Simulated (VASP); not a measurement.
# TiAg (P4mm) in VASP: a series of runs

Runs on TiAg. Level: PBEsol. Tasks: single point.

Everything below comes from runs of VASP 6.6.1. Logs are shortened: lines on timing, memory, paths and dates and some standing lists are left out, and cuts for length are marked.

### Step 1. The cell of the first run

It takes space group P4mm (No. 99, tetragonal). Conventional cell: a = 2.902 Å, b = 2.902 Å, c = 4.077 Å, α = 90.00°, β = 90.00°, γ = 90.00°. Around Ti (site symmetry 4mm) lie 4 Ag at 2.60 Å and 4 Ti at 2.90 Å. Around Ag (site symmetry 4mm) lie 4 Ti at 2.60 Å and 4 Ag at 2.90 Å.

### Step 2. Single point, PBEsol (atom 2 (Ag) moved by (+0.000, -0.450) A along y and z)

The input, INCAR:

```
SYSTEM = TiAg
PREC = Accurate ; ENCUT = 520
EDIFF = 1E-6 ; ISMEAR = 0
SIGMA = 0.15 ; LREAL = .FALSE.
LASPH = .TRUE. ; NELM = 100
ALGO = Normal ; ISIF = 2
LWAVE = .FALSE. ; LCHARG = .FALSE.
GGA = PS ; NBANDS = 18
```

The input, KPOINTS:

```
regular mesh
0
G
  16 16 12
  0 0 0
```

The input, POSCAR:

```
TiAg
1.0
    2.9020000000      0.0000000000      0.0000000000
    0.0000000000      2.9020000000      0.0000000000
    0.0000000000      0.0000000000      4.0770000000
Ti Ag
1 1
Direct
    0.5000000000      0.5000000000      0.5000000000
    0.0000000000      0.0000000000     -0.1103752759
```

Potentials or basis: VASP PAW PBE potentials, release 64 (Ti_sv, Ag).

Run with:

```
cat potpaw_PBE.64/Ti_sv/POTCAR potpaw_PBE.64/Ag/POTCAR > POTCAR
mpirun -np 1 vasp_std > vasp.out
```

OUTCAR:

```text
SYSTEM = TiAg
   PREC = Accurate
   ENCUT = 520
   EDIFF = 1E-6
   ISMEAR = 0
   LREAL = .FALSE.
   LASPH = .TRUE.
   NELM = 100
   ISIF = 2
   GGA = PS

 ion  position               nearest neighbor table
   1  0.500  0.500  0.500-   2 2.60   2 2.60   2 2.60   2 2.60   2 3.23   2 3.23   2 3.23   2 3.23

   2  0.000  0.000  0.890-   1 2.60   1 2.60   1 2.60   1 2.60   1 3.23   1 3.23   1 3.23   1 3.23

  LATTYP: Found a simple tetragonal cell.
 ALAT       =     2.9020000000
 C/A-ratio  =     1.4048931771

  Lattice vectors:

 A1 = (   2.9020000000,   0.0000000000,   0.0000000000)
 A2 = (   0.0000000000,   2.9020000000,   0.0000000000)
 A3 = (   0.0000000000,   0.0000000000,   4.0770000000)

Analysis of symmetry for initial positions (statically):
=====================================================================
 Subroutine PRICEL returns:
 Original cell was already a primitive cell.

 Routine SETGRP: Setting up the symmetry group for a
 simple tetragonal supercell.

 Subroutine GETGRP returns: Found  8 space group operations
 (whereof  8 operations were pure point group operations)
 out of a pool of 16 trial point group operations.

The static configuration has the point symmetry C_4v.

Analysis of symmetry for dynamics (positions and initial velocities):
=====================================================================
 Subroutine PRICEL returns:
 Original cell was already a primitive cell.

 Routine SETGRP: Setting up the symmetry group for a
 simple tetragonal supercell.

 Subroutine GETGRP returns: Found  8 space group operations
 (whereof  8 operations were pure point group operations)
 out of a pool of 16 trial point group operations.

The dynamic configuration has the point symmetry C_4v.

 Subroutine INISYM returns: Found  8 space group operations
 (whereof  8 operations are pure point group operations),
 and found     1 'primitive' translations

----------------------------------------------------------------------------------------

                                     Primitive cell

  volume of cell :      34.3349

  direct lattice vectors                    reciprocal lattice vectors
     2.902000000  0.000000000  0.000000000     0.344589938  0.000000000  0.000000000
     0.000000000  2.902000000  0.000000000     0.000000000  0.344589938  0.000000000
     0.000000000  0.000000000  4.077000000     0.000000000  0.000000000  0.245278391

  length of vectors
     2.902000000  2.902000000  4.077000000     0.344589938  0.344589938  0.245278391

  position of ions in fractional coordinates (direct lattice)
     0.500000000  0.500000000  0.500000000
     0.000000000  0.000000000  0.889624724

  ion indices of the primitive-cell ions
   primitive index   ion index
                 1           1
                 2           2

----------------------------------------------------------------------------------------

 KPOINTS: regular mesh

Automatic generation of k-mesh.
 Grid dimensions read from file:
 generate k-points for:   16   16   12

 Generating k-lattice:

  Cartesian coordinates                     Fractional coordinates (reciprocal lattice)
     0.021536871  0.000000000  0.000000000     0.062500000  0.000000000  0.000000000
     0.000000000  0.021536871  0.000000000     0.000000000  0.062500000  0.000000000
     0.000000000  0.000000000  0.020439866     0.000000000  0.000000000  0.083333333

  Length of vectors
     0.021536871  0.021536871  0.020439866

  Shift w.r.t. Gamma in fractional coordinates (k-lattice)
     0.000000000  0.000000000  0.000000000

 Subroutine IBZKPT returns following result:
 ===========================================

 Found    315 irreducible k-points:

 Following reciprocal coordinates:
            Coordinates               Weight
  0.000000  0.000000  0.000000      1.000000
  0.062500  0.000000  0.000000      4.000000
  0.125000  0.000000  0.000000      4.000000
  0.187500  0.000000  0.000000      4.000000
  0.250000  0.000000  0.000000      4.000000
  0.312500  0.000000  0.000000      4.000000
[... 16 lines left out ...]
  0.437500  0.125000  0.000000      8.000000
  0.500000  0.125000  0.000000      4.000000
 [... further k-points ...]
   k-points           NKPTS =    315   k-points in BZ     NKDIM =    315   number of bands    NBANDS=     18
   number of dos      NEDOS =    301   number of ions     NIONS =      2
   total plane-waves  NPLWV =  17280
   dimension x,y,z NGX =    24 NGY =   24 NGZ =   30
   dimension x,y,z NGXF=    48 NGYF=   48 NGZF=   60
   ions per type =               1   1
   NGX,Y,Z   is equivalent  to a cutoff of  13.75, 13.75, 12.23 a.u.
   NGXF,Y,Z  is equivalent  to a cutoff of  27.50, 27.50, 24.47 a.u.
 SYSTEM =  TiAg
   PREC   = accura    normal or accurate (medium, high low for compatibility)
   ISTART =      0    job   : 0-new  1-cont  2-samecut
   ICHARG =      2    charge: 1-file 2-atom 10-const
   ISPIN  =      1    spin polarized calculation?
   LNONCOLLINEAR =      F non collinear calculations
   LSORBIT =      F    spin-orbit coupling
   LASPH  =      T    aspherical Exc in radial PAW
   ENCUT  =  520.0 eV  38.22 Ry    6.18 a.u.   5.40  5.40  7.58*2*pi/ulx,y,z
   NELM   =    100;   NELMIN=  2; NELMDL= -5     # of ELM steps
   EDIFF  = 0.1E-05   stopping-criterion for ELM
   LREAL  =      F    real-space projection
   EDIFFG = 0.1E-04   stopping-criterion for IOM
   NSW    =      0    number of steps for IOM
   IBRION =     -1    ionic relax: 0-MD 1-quasi-New 2-CG
   NFREE  =      0    steps in history (QN), initial steepest desc. (CG)
   ISIF   =      2    stress and relaxation
   ISYM   =      2    0-nonsym 1-usesym 2-fastsym
   POTIM  = 0.5000    time-step for ionic-motion
   TEBEG  =    0.0;   TEEND  =   0.0 temperature during run
   PSTRESS=    0.0 pullay stress
   NELECT =      23.0000    total number of electrons
   NUPDOWN=      -1.0000    fix difference up-down
   EMIN   =  10.00;   EMAX   =-10.00  energy-range for DOS
   EFERMI =   0.00;   METHOD = LEGACY
   ISMEAR =     0;   SIGMA  =   0.15  broadening in eV -4-tet -1-fermi 0-gaus
   EFERMI_NEDOS =   21; number of points for ismear=-14 and -15
   IALGO  =     38    algorithm
   IMIX   =      4    mixing-type and parameters
     AMIX     =   0.40;   BMIX     =  1.00
     AMIX_MAG =   1.60;   BMIX_MAG =  1.00
  volume/ion in A,a.u.               =      17.17       115.85
  Fermi-wavevector in a.u.,A,eV,Ry     =   1.432426  2.706893 27.917045  2.051845
  Thomas-Fermi vector in A             =   2.552055
   LORBIT       =      0    0 simple, 1 ext, 2 COOP (PROOUT), +10 PAW based schemes
   GGA     = PS    functional components
   LHFCALC =     F    Hartree Fock is set to
   AEXX    =    0.0000 exact exchange contribution
   IVDW    =     0    specifies the selected vdW correction
   LEPSILON=     F    determine dielectric tensor
   LRPA    =     F    only Hartree local field effects (RPA)
 non-spin polarized calculation
 Gauss-broadening in eV      SIGMA  =   0.15
  energy-cutoff  :      520.00
  volume of cell :       34.33
 maximum number of plane-waves:       942
 NGX is ok and might be reduce to    24
   NGX = 11   NGY = 11   NGZ = 15

 number of electron      23.0000008 magnetization

 Free energy of the ion-electron system (eV)
  ---------------------------------------------------
  ext. energy  EPLUGINS =         0.00000000
  ---------------------------------------------------
  free energy    TOTEN  =       -10.97913928 eV

  energy without entropy =      -10.94662534  energy(sigma->0) =      -10.96288231

 E-fermi :   8.5575     XC(G=0): -11.9811

 val. band max:        8.5570422704   @ k =   0.3750   0.1250   0.1667
 cond. band min:       8.5588155484   @ k =   0.5000   0.0000   0.3333
 fundamental gap:      0.0017732780
 Fermi energy:         8.5574719697

 k-point     1 :       0.0000    0.0000    0.0000
  band No.  band energies     occupation
      1     -48.2864      2.00000
      2     -24.7558      2.00000
      3     -24.4005      2.00000
      4     -24.4005      2.00000
      5       1.1424      2.00000
      6       1.9366      2.00000
[... 10 lines left out ...]
     17      16.4251      0.00000
     18      19.3857      0.00000

 k-point     2 :       0.0625    0.0000    0.0000
  band No.  band energies     occupation
      1     -48.2848      2.00000
      2     -24.7542      2.00000
      3     -24.4151      2.00000
      4     -24.3992      2.00000
      5       1.2263      2.00000
      6       1.9730      2.00000
[... 10 lines left out ...]
     17      16.4333      0.00000
     18      18.8216      0.00000

 k-point     3 :       0.1250    0.0000    0.0000
  band No.  band energies     occupation
      1     -48.2802      2.00000
      2     -24.7499      2.00000
      3     -24.4567      2.00000
      4     -24.3958      2.00000
      5       1.4620      2.00000
      6       2.0815      2.00000
[... 10 lines left out ...]
     17      16.4450      0.00000
     18      17.5828      0.00000

 k-point     4 :       0.1875    0.0000    0.0000
  band No.  band energies     occupation
      1     -48.2732      2.00000
      2     -24.7434      2.00000
      3     -24.5184      2.00000
      4     -24.3906      2.00000
      5       1.7732      2.00000
      6       2.2891      2.00000
[... 10 lines left out ...]
     17      16.0546      0.00000
     18      16.5870      0.00000

 k-point     5 :       0.2500    0.0000    0.0000
  band No.  band energies     occupation
      1     -48.2650      2.00000
      2     -24.7358      2.00000
      3     -24.5907      2.00000
      4     -24.3845      2.00000
      5       2.0066      2.00000
      6       2.6116      2.00000
[... 10 lines left out ...]
     17      14.8519      0.00000
     18      16.5671      0.00000

 k-point     6 :       0.3125    0.0000    0.0000
  band No.  band energies     occupation
      1     -48.2568      2.00000
      2     -24.7281      2.00000
      3     -24.6622      2.00000
      4     -24.3783      2.00000
      5       2.1443      2.00000
      6       2.8265      2.00000
[... 10 lines left out ...]
     17      15.0640      0.00000
     18      16.5985      0.00000

 k-point     7 :       0.3750    0.0000    0.0000
  band No.  band energies     occupation
      1     -48.2497      2.00000
      2     -24.7238      2.00000
      3     -24.7201      2.00000
      4     -24.3731      2.00000
      5       2.2375      2.00000
      6       2.7730      2.00000
[... 10 lines left out ...]
     17      15.7540      0.00000
     18      16.6741      0.00000

 k-point     8 :       0.4375    0.0000    0.0000
  band No.  band energies     occupation
      1     -48.2451      2.00000
      2     -24.7624      2.00000
      3     -24.7171      2.00000
      4     -24.3696      2.00000
      5       2.2996      2.00000
      6       2.6818      2.00000
[... 10 lines left out ...]
     17      16.1840      0.00000
     18      16.8825      0.00000
[... 229 lines left out ...]
     17      16.3905      0.00000
     18      16.7589      0.00000

 k-point    20 :       0.2500    0.1250    0.0000
  band No.  band energies     occupation
      1     -48.2589      2.00000
      2     -24.7301      2.00000
      3     -24.5847      2.00000
      4     -24.4392      2.00000
      5       2.3125      2.00000
      6       2.7220      2.00000
[... 10 lines left out ...]
     17      15.2297      0.00000
     18      16.6951      0.00000

 k-point    21 :       0.3125    0.1250    0.0000
  band No.  band energies     occupation
      1     -48.2507      2.00000
      2     -24.7225      2.00000
      3     -24.6557      2.00000
      4     -24.4325      2.00000
      5       2.4220      2.00000
      6       2.9007      2.00000
[... 10 lines left out ...]
     17      15.4936      0.00000
     18      16.7814      0.00000

 k-point    22 :       0.3750    0.1250    0.0000
  band No.  band energies     occupation
      1     -48.2437      2.00000
      2     -24.7175      2.00000
      3     -24.7139      2.00000
      4     -24.4269      2.00000
      5       2.5004      2.00000
      6       2.7986      2.00000
[... 10 lines left out ...]
     17      16.1527      0.00000
     18      16.9355      0.00000

 k-point    23 :       0.4375    0.1250    0.0000
  band No.  band energies     occupation
      1     -48.2391      2.00000
      2     -24.7552      2.00000
      3     -24.7116      2.00000
      4     -24.4231      2.00000
      5       2.5600      2.00000
      6       2.6925      2.00000
[... 10 lines left out ...]
     17      16.5431      0.00000
     18      17.2479      0.00000

 k-point    24 :       0.5000    0.1250    0.0000
  band No.  band energies     occupation
      1     -48.2374      2.00000
      2     -24.7690      2.00000
      3     -24.7101      2.00000
      4     -24.4218      2.00000
      5       2.6008      2.00000
      6       2.6351      2.00000
[... 10 lines left out ...]
     17      16.6386      0.00000
     18      17.4621      0.00000

 [... further k-points ...]
[... 5 lines left out ...]
  --------------------------------------------------------------------------------------
  -------------------------------------------------------------------------------------
  Total        1.1083590      1.1083590      0.6484634      0.0000000     -0.0000000      0.0000000
  in kB       51.7196396     51.7196396     30.2594164      0.0000000     -0.0000000      0.0000000
  external PRESSURE =      44.5662319 kB  Pullay stress =       0.0000000 kB

 VOLUME and BASIS-vectors are now :
 -----------------------------------------------------------------------------
  energy-cutoff  :      520.00
  volume of cell :       34.33
      direct lattice vectors                 reciprocal lattice vectors
     2.902000000  0.000000000  0.000000000     0.344589938  0.000000000  0.000000000
     0.000000000  2.902000000  0.000000000     0.000000000  0.344589938  0.000000000
     0.000000000  0.000000000  4.077000000     0.000000000  0.000000000  0.245278391

 POSITION                                       TOTAL-FORCE (eV/Angst)
 -----------------------------------------------------------------------------------
      1.45100      1.45100      2.03850         0.000000     -0.000000     -2.531948
      0.00000      0.00000      3.62700         0.000000      0.000000      2.531948
 -----------------------------------------------------------------------------------
    total drift:                                0.000000      0.000000      0.000572

  FREE ENERGIE OF THE ION-ELECTRON SYSTEM (eV)
  ---------------------------------------------------
  free  energy   TOTEN  =       -10.9791392769 eV

  energy  without entropy=      -10.9466253372  energy(sigma->0) =      -10.96288231
```

It took 1.7 min on 1 thread of Intel Xeon Platinum 8259CL at 2.50GHz (Skylake/Cascade Lake), shared host; peak memory 0.31 GiB.

Results:

```
Free energy            : -10.9791 eV
Pressure               : 4.5 GPa
Largest force          : 2.532 eV/Å
Band gap on the k mesh : none (metal or under the smearing width)
```

Forces in eV/Å, atoms in the order of the input:
```
Ti   0.000  0.000 -2.532
Ag   0.000  0.000  2.532
```

Levels at points of the mesh, in eV from the Fermi level:
```csv
k point,band 9,band 10,band 11,band 12,band 13,band 14,band 15,band 16
"(0.00, 0.00, 0.00)",-4.87,-4.39,-0.62,-0.51,2.09,2.09,2.71,3.02
"(0.50, 0.00, 0.00)",-4.77,-2.85,-0.99,-0.44,-0.23,1.46,2.15,4.08
"(0.50, 0.50, 0.00)",-3.60,-1.11,0.87,0.87,1.73,2.06,2.06,3.49
"(0.00, 0.00, 0.50)",-4.76,-4.37,-3.79,-0.76,1.26,1.58,1.58,2.66
"(0.50, 0.00, 0.50)",-4.71,-1.58,-0.82,0.12,0.13,1.80,2.03,2.33
"(0.50, 0.50, 0.50)",-3.60,-1.88,-1.03,-1.03,1.93,3.49,5.79,5.79
```

Caveat: the PAW data sets were made with another functional, which shifts forces and pressure a little.

(Part 1 of 2 ends here.)
